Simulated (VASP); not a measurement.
# IrOs (P-6m2) in VASP: further runs, part 2 of 2

VASP 6.6.1. The steps go on from the part before.

## (5) Single point, r2SCAN (biaxial strain in the a-b plane: -2.0 %, then relaxed in part)

POSCAR reads:

```
IrOs
1.0
    2.6800104866      0.0000000000      0.0000000000
   -1.3400052433      2.3209571638      0.0000000000
    0.0000000000      0.0000000000      4.4128624660
Os Ir
1 1
Direct
    0.3333333333      0.6666666667      0.0000000000
    0.6666666667      0.3333333333      0.5000000000
```

INCAR.step1 reads:

```
PREC = Accurate
ENCUT = 520
ISMEAR = 0
SIGMA = 0.1
LREAL = False
LASPH = True
NELM = 80
NBANDS = 16
GGA = PE
ALGO = Normal
EDIFF = 1E-4
LWAVE = True
LCHARG = False
```

INCAR.step2 reads:

```
PREC = Accurate
ENCUT = 520
EDIFF = 1E-6
ISMEAR = 0
SIGMA = 0.1
LREAL = False
LASPH = True
NELM = 80
ALGO = Normal
ISIF = 2
LWAVE = False
LCHARG = False
METAGGA = R2SCAN
LMIXTAU = True
NBANDS = 16
ISTART = 1
```

KPOINTS reads:

```
regular mesh
0
Gamma
  18 18 10
```

Potentials or basis: VASP PAW PBE potentials, release 64 (Os, Ir).

Command:

```
> cat potpaw_PBE.64/Os/POTCAR potpaw_PBE.64/Ir/POTCAR > POTCAR
> cp INCAR.step1 INCAR
> mpirun -np 1 vasp_std > vasp.out
> cp INCAR.step2 INCAR
> mpirun -np 1 vasp_std > vasp.out
```

OUTCAR:

```text
PREC = Accurate
   ENCUT = 520
   EDIFF = 1E-6
   ISMEAR = 0
   LREAL = False
   LASPH = True
   NELM = 80
   ISIF = 2
   METAGGA = R2SCAN
   ISTART = 1

 ion  position               nearest neighbor table
   1  0.333  0.667  0.000-   2 2.69   2 2.69   2 2.69   2 2.69   2 2.69   2 2.69
   2  0.667  0.333  0.500-   1 2.69   1 2.69   1 2.69   1 2.69   1 2.69   1 2.69

  LATTYP: Found a hexagonal cell.
 ALAT       =     2.6800104866
 C/A-ratio  =     1.6465840295

  Lattice vectors:

 A1 = (   2.6800104866,   0.0000000000,   0.0000000000)
[... 626 lines left out ...]
      3       3.0433      2.00000
      4       6.0109      2.00000
      5       6.2246      2.00000
      6       6.7160      2.00000
[... 8 lines left out ...]
     15      22.0320      0.00000
     16      25.2277      0.00000

 [... further k-points ...]
[... 5 lines left out ...]
  --------------------------------------------------------------------------------------
  -------------------------------------------------------------------------------------
  Total        3.4201495      3.4201495      0.4006149      0.0000000      0.0000000      0.0000000
  in kB      199.6326935    199.6326935     23.3837242      0.0000000      0.0000000      0.0000000
  external PRESSURE =     140.8830371 kB  Pullay stress =       0.0000000 kB

 VOLUME and BASIS-vectors are now :
 -----------------------------------------------------------------------------
  energy-cutoff  :      520.00
  volume of cell :       27.45
      direct lattice vectors                 reciprocal lattice vectors
     2.680010487  0.000000000  0.000000000     0.373132868  0.215428362  0.000000000
    -1.340005243  2.320957164  0.000000000     0.000000000  0.430856724  0.000000000
     0.000000000  0.000000000  4.412862466     0.000000000  0.000000000  0.226610280

 POSITION                                       TOTAL-FORCE (eV/Angst)
 -----------------------------------------------------------------------------------
     -0.00000      1.54730      0.00000        -0.000000      0.000000      0.000000
      1.34001      0.77365      2.20643         0.000000     -0.000000      0.000000
 -----------------------------------------------------------------------------------
    total drift:                               -0.000000      0.000000      0.000000

  FREE ENERGIE OF THE ION-ELECTRON SYSTEM (eV)
  ---------------------------------------------------
  free  energy   TOTEN  =      -105.2310710322 eV

  energy  without entropy=     -105.2249255706  energy(sigma->0) =     -105.22799830
```

OUTCAR.step1:

```text
PREC = Accurate
   ENCUT = 520
   ISMEAR = 0
   LREAL = False
   LASPH = True
[... 679 lines left out ...]
     -0.00000      1.54730      0.00000        -0.000000      0.000000      0.000000
      1.34001      0.77365      2.20643         0.000000      0.000000      0.000000
 -----------------------------------------------------------------------------------
    total drift:                               -0.000000      0.000000      0.000000

  FREE ENERGIE OF THE ION-ELECTRON SYSTEM (eV)
  ---------------------------------------------------
  free  energy   TOTEN  =       -19.9308620210 eV

  energy  without entropy=      -19.9243786930  energy(sigma->0) =      -19.92762036
```

Run time: 3.3 min. Hardware: 1 thread of Intel Xeon Platinum 8488C (Sapphire Rapids), shared host; peak memory 0.24 GiB.

What came out:

* Free energy: -105.2311 eV
* Pressure: 14.1 GPa
* Band gap on the k mesh: zero (an odd number of electrons rules out a gap without spin polarisation)

Stress tensor (GPa, compression positive):
```
19.96  0.00  0.00
 0.00 19.96  0.00
 0.00  0.00  2.34
```

Caveat: the cell differs from its parent crystal (biaxial strain in the a-b plane: -2.0 %, then relaxed in part); the stress differs along the axes, from 2 to 20 GPa; the PAW data sets were made with another functional, which shifts forces and pressure a little; spin-orbit coupling is left out, which moves the levels of the heavy elements.

## (6) Single point, r2SCAN (biaxial strain in the a-b plane: -1.0 %, then relaxed in part)

POSCAR reads:

```
IrOs
1.0
    2.7073575324      0.0000000000      0.0000000000
   -1.3536787662      2.3446404002      0.0000000000
    0.0000000000      0.0000000000      4.3833121404
Os Ir
1 1
Direct
    0.3333333333      0.6666666667      0.0000000000
    0.6666666667      0.3333333333      0.5000000000
```

INCAR.step1 reads:

```
SYSTEM = IrOs
ALGO = Normal
EDIFF = 1E-4
ENCUT = 520
GGA = PE
ISMEAR = 0
LASPH = .TRUE.
LCHARG = .FALSE.
LREAL = .FALSE.
LWAVE = .TRUE.
NBANDS = 16
NELM = 80
PREC = Accurate
SIGMA = 0.1
```

INCAR.step2 reads:

```
SYSTEM = IrOs
ALGO = Normal
EDIFF = 1E-7
ENCUT = 520
ISIF = 2
ISMEAR = 0
ISTART = 1
LASPH = .TRUE.
LCHARG = .FALSE.
LMIXTAU = .TRUE.
LREAL = .FALSE.
LWAVE = .FALSE.
METAGGA = R2SCAN
NBANDS = 16
NELM = 80
PREC = Accurate
SIGMA = 0.1
```

KPOINTS reads:

```
k-points
0
G
  18 18 10
  0 0 0
```

Potentials or basis: VASP PAW PBE potentials, release 64 (Os, Ir).

Command:

```
> cat potpaw_PBE.64/Os/POTCAR potpaw_PBE.64/Ir/POTCAR > POTCAR
> cp INCAR.step1 INCAR
> mpirun -np 1 vasp_std > vasp.out
> cp INCAR.step2 INCAR
> mpirun -np 1 vasp_std > vasp.out
```

OUTCAR:

```text
SYSTEM = IrOs
   EDIFF = 1E-7
   ENCUT = 520
   ISIF = 2
   ISMEAR = 0
   ISTART = 1
   LASPH = .TRUE.
   LREAL = .FALSE.
   METAGGA = R2SCAN
   NELM = 80
   PREC = Accurate

 ion  position               nearest neighbor table
   1  0.333  0.667  0.000-   2 2.69   2 2.69   2 2.69   2 2.69   2 2.69   2 2.69
   2  0.667  0.333  0.500-   1 2.69   1 2.69   1 2.69   1 2.69   1 2.69   1 2.69

  LATTYP: Found a hexagonal cell.
 ALAT       =     2.7073575324
 C/A-ratio  =     1.6190370455

  Lattice vectors:

 A1 = (   2.7073575324,   0.0000000000,   0.0000000000)
 A2 = (  -1.3536787662,   2.3446404002,   0.0000000000)
 A3 = (   0.0000000000,   0.0000000000,   4.3833121404)

Analysis of symmetry for initial positions (statically):
=====================================================================
 Subroutine PRICEL returns:
 Original cell was already a primitive cell.

 Routine SETGRP: Setting up the symmetry group for a
 hexagonal supercell.

 Subroutine GETGRP returns: Found 12 space group operations
 (whereof 12 operations were pure point group operations)
 out of a pool of 24 trial point group operations.

[... 156 lines left out ...]
  ext. energy  EPLUGINS =         0.00000000
  ---------------------------------------------------
  free energy    TOTEN  =      -105.28147376 eV

  energy without entropy =     -105.27548332  energy(sigma->0) =     -105.27847854

 E-fermi :  10.1478     XC(G=0): -15.4456

 val. band max:       10.1420825268   @ k =   0.3333   0.2222   0.0000
 cond. band min:      10.1488532812   @ k =   0.3333   0.2222   0.1000
 fundamental gap:      0.0067707544
 Fermi energy:        10.1477712786

 k-point     1 :       0.0000    0.0000    0.0000
  band No.  band energies     occupation
      1      -1.7064      2.00000
      2       1.4924      2.00000
      3       6.1305      2.00000
      4       6.1305      2.00000
      5       6.2389      2.00000
      6       7.3123      2.00000
[... 433 lines left out ...]
      3       2.9605      2.00000
      4       5.7810      2.00000
      5       5.9959      2.00000
      6       6.6255      2.00000
[... 8 lines left out ...]
     15      21.8434      0.00000
     16      24.8022      0.00000

 [... further k-points ...]
[... 5 lines left out ...]
  --------------------------------------------------------------------------------------
  -------------------------------------------------------------------------------------
  Total        1.8050837      1.8050837      0.3743456     -0.0000000     -0.0000000     -0.0000000
  in kB      103.9402286    103.9402286     21.5555503     -0.0000000     -0.0000000     -0.0000000
  external PRESSURE =      76.4786692 kB  Pullay stress =       0.0000000 kB

 VOLUME and BASIS-vectors are now :
 -----------------------------------------------------------------------------
  energy-cutoff  :      520.00
  volume of cell :       27.82
      direct lattice vectors                 reciprocal lattice vectors
     2.707357532  0.000000000  0.000000000     0.369363849  0.213252318  0.000000000
    -1.353678766  2.344640400  0.000000000     0.000000000  0.426504636  0.000000000
     0.000000000  0.000000000  4.383312140     0.000000000  0.000000000  0.228137985

 POSITION                                       TOTAL-FORCE (eV/Angst)
 -----------------------------------------------------------------------------------
     -0.00000      1.56309      0.00000        -0.000000      0.000000      0.000000
      1.35368      0.78155      2.19166         0.000000     -0.000000      0.000000
 -----------------------------------------------------------------------------------
    total drift:                               -0.000000      0.000000      0.000000

  FREE ENERGIE OF THE ION-ELECTRON SYSTEM (eV)
  ---------------------------------------------------
  free  energy   TOTEN  =      -105.2814737573 eV

  energy  without entropy=     -105.2754833225  energy(sigma->0) =     -105.27847854
```

It took 4.1 min on 1 thread of Intel Xeon Platinum 8488C (Sapphire Rapids), shared host; peak memory 0.24 GiB.

Results:

- Free energy: -105.2815 eV
- Pressure: 7.6 GPa
- Band gap on the k mesh: zero (an odd number of electrons rules out a gap without spin polarisation)

Levels at points of the mesh, in eV from the Fermi level:
| k point | band 4 | band 5 | band 6 | band 7 | band 8 | band 9 | band 10 | band 11 | band 12 | band 13 |
| --- | --- | --- | --- | --- | --- | --- | --- | --- | --- | --- |
| (0.00, 0.00, 0.00) | -4.02 | -3.91 | -2.84 | -2.84 | -2.30 | -2.30 | -0.75 | 0.97 | 0.97 | 8.31 |
| (0.50, 0.00, 0.00) | -4.22 | -3.54 | -3.52 | -2.83 | 0.82 | 1.72 | 2.42 | 3.61 | 5.38 | 9.19 |
| (0.00, 0.00, 0.50) | -4.27 | -4.27 | -4.23 | -3.70 | -3.70 | -0.38 | -0.38 | 0.50 | 0.50 | 14.22 |
| (0.50, 0.00, 0.50) | -6.10 | -2.43 | -1.42 | -1.01 | -0.53 | 0.92 | 2.35 | 2.42 | 2.85 | 8.47 |

Caveat: the cell differs from its parent crystal (biaxial strain in the a-b plane: -1.0 %, then relaxed in part); the stress differs along the axes, from 2 to 10 GPa; the PAW data sets were made with another functional, which shifts forces and pressure a little; spin-orbit coupling is left out, which moves the levels of the heavy elements.

## (7) Overview

| cell | gap on the mesh (eV) | pressure (GPa) |
| --- | --- | --- |
| a = 2.653, b = 2.653, c = 4.434 Å, angles 90.0, 90.0, 120.0°, 2 atoms | none | 22.3 |
| a = 2.653, b = 2.653, c = 4.443 Å, angles 90.0, 90.0, 120.0°, 2 atoms | none | 21.4 |
| a = 2.680, b = 2.680, c = 4.408 Å, angles 90.0, 90.0, 120.0°, 2 atoms | none | 14.6 |
| a = 2.680, b = 2.680, c = 4.413 Å, angles 90.0, 90.0, 120.0°, 2 atoms | none | 14.1 |
| a = 2.707, b = 2.707, c = 4.383 Å, angles 90.0, 90.0, 120.0°, 2 atoms | none | 7.6 |

Alike in all rows: task single point; level r2SCAN; potentials or basis VASP PAW PBE potentials, release 64 (Os, Ir); no spin polarisation; k mesh 18 × 18 × 10; cutoff (eV) 520; smearing gaussian 0.1 eV.

Caveats: the PAW data sets were made with another functional, which shifts forces and pressure a little; spin-orbit coupling is left out, which moves the levels of the heavy elements; the stress differs along the axes, from 4 to 31 GPa (at least some runs); the stress differs along the axes, from 3 to 31 GPa (at least some runs); the stress differs along the axes, from 3 to 20 GPa (at least some runs); the stress differs along the axes, from 2 to 20 GPa (at least some runs); the stress differs along the axes, from 2 to 10 GPa (at least some runs).

Absolute energies hang on the potentials; compare differences alone.

The gap in the log of VASP goes by the Fermi energy; the results here count the filled bands.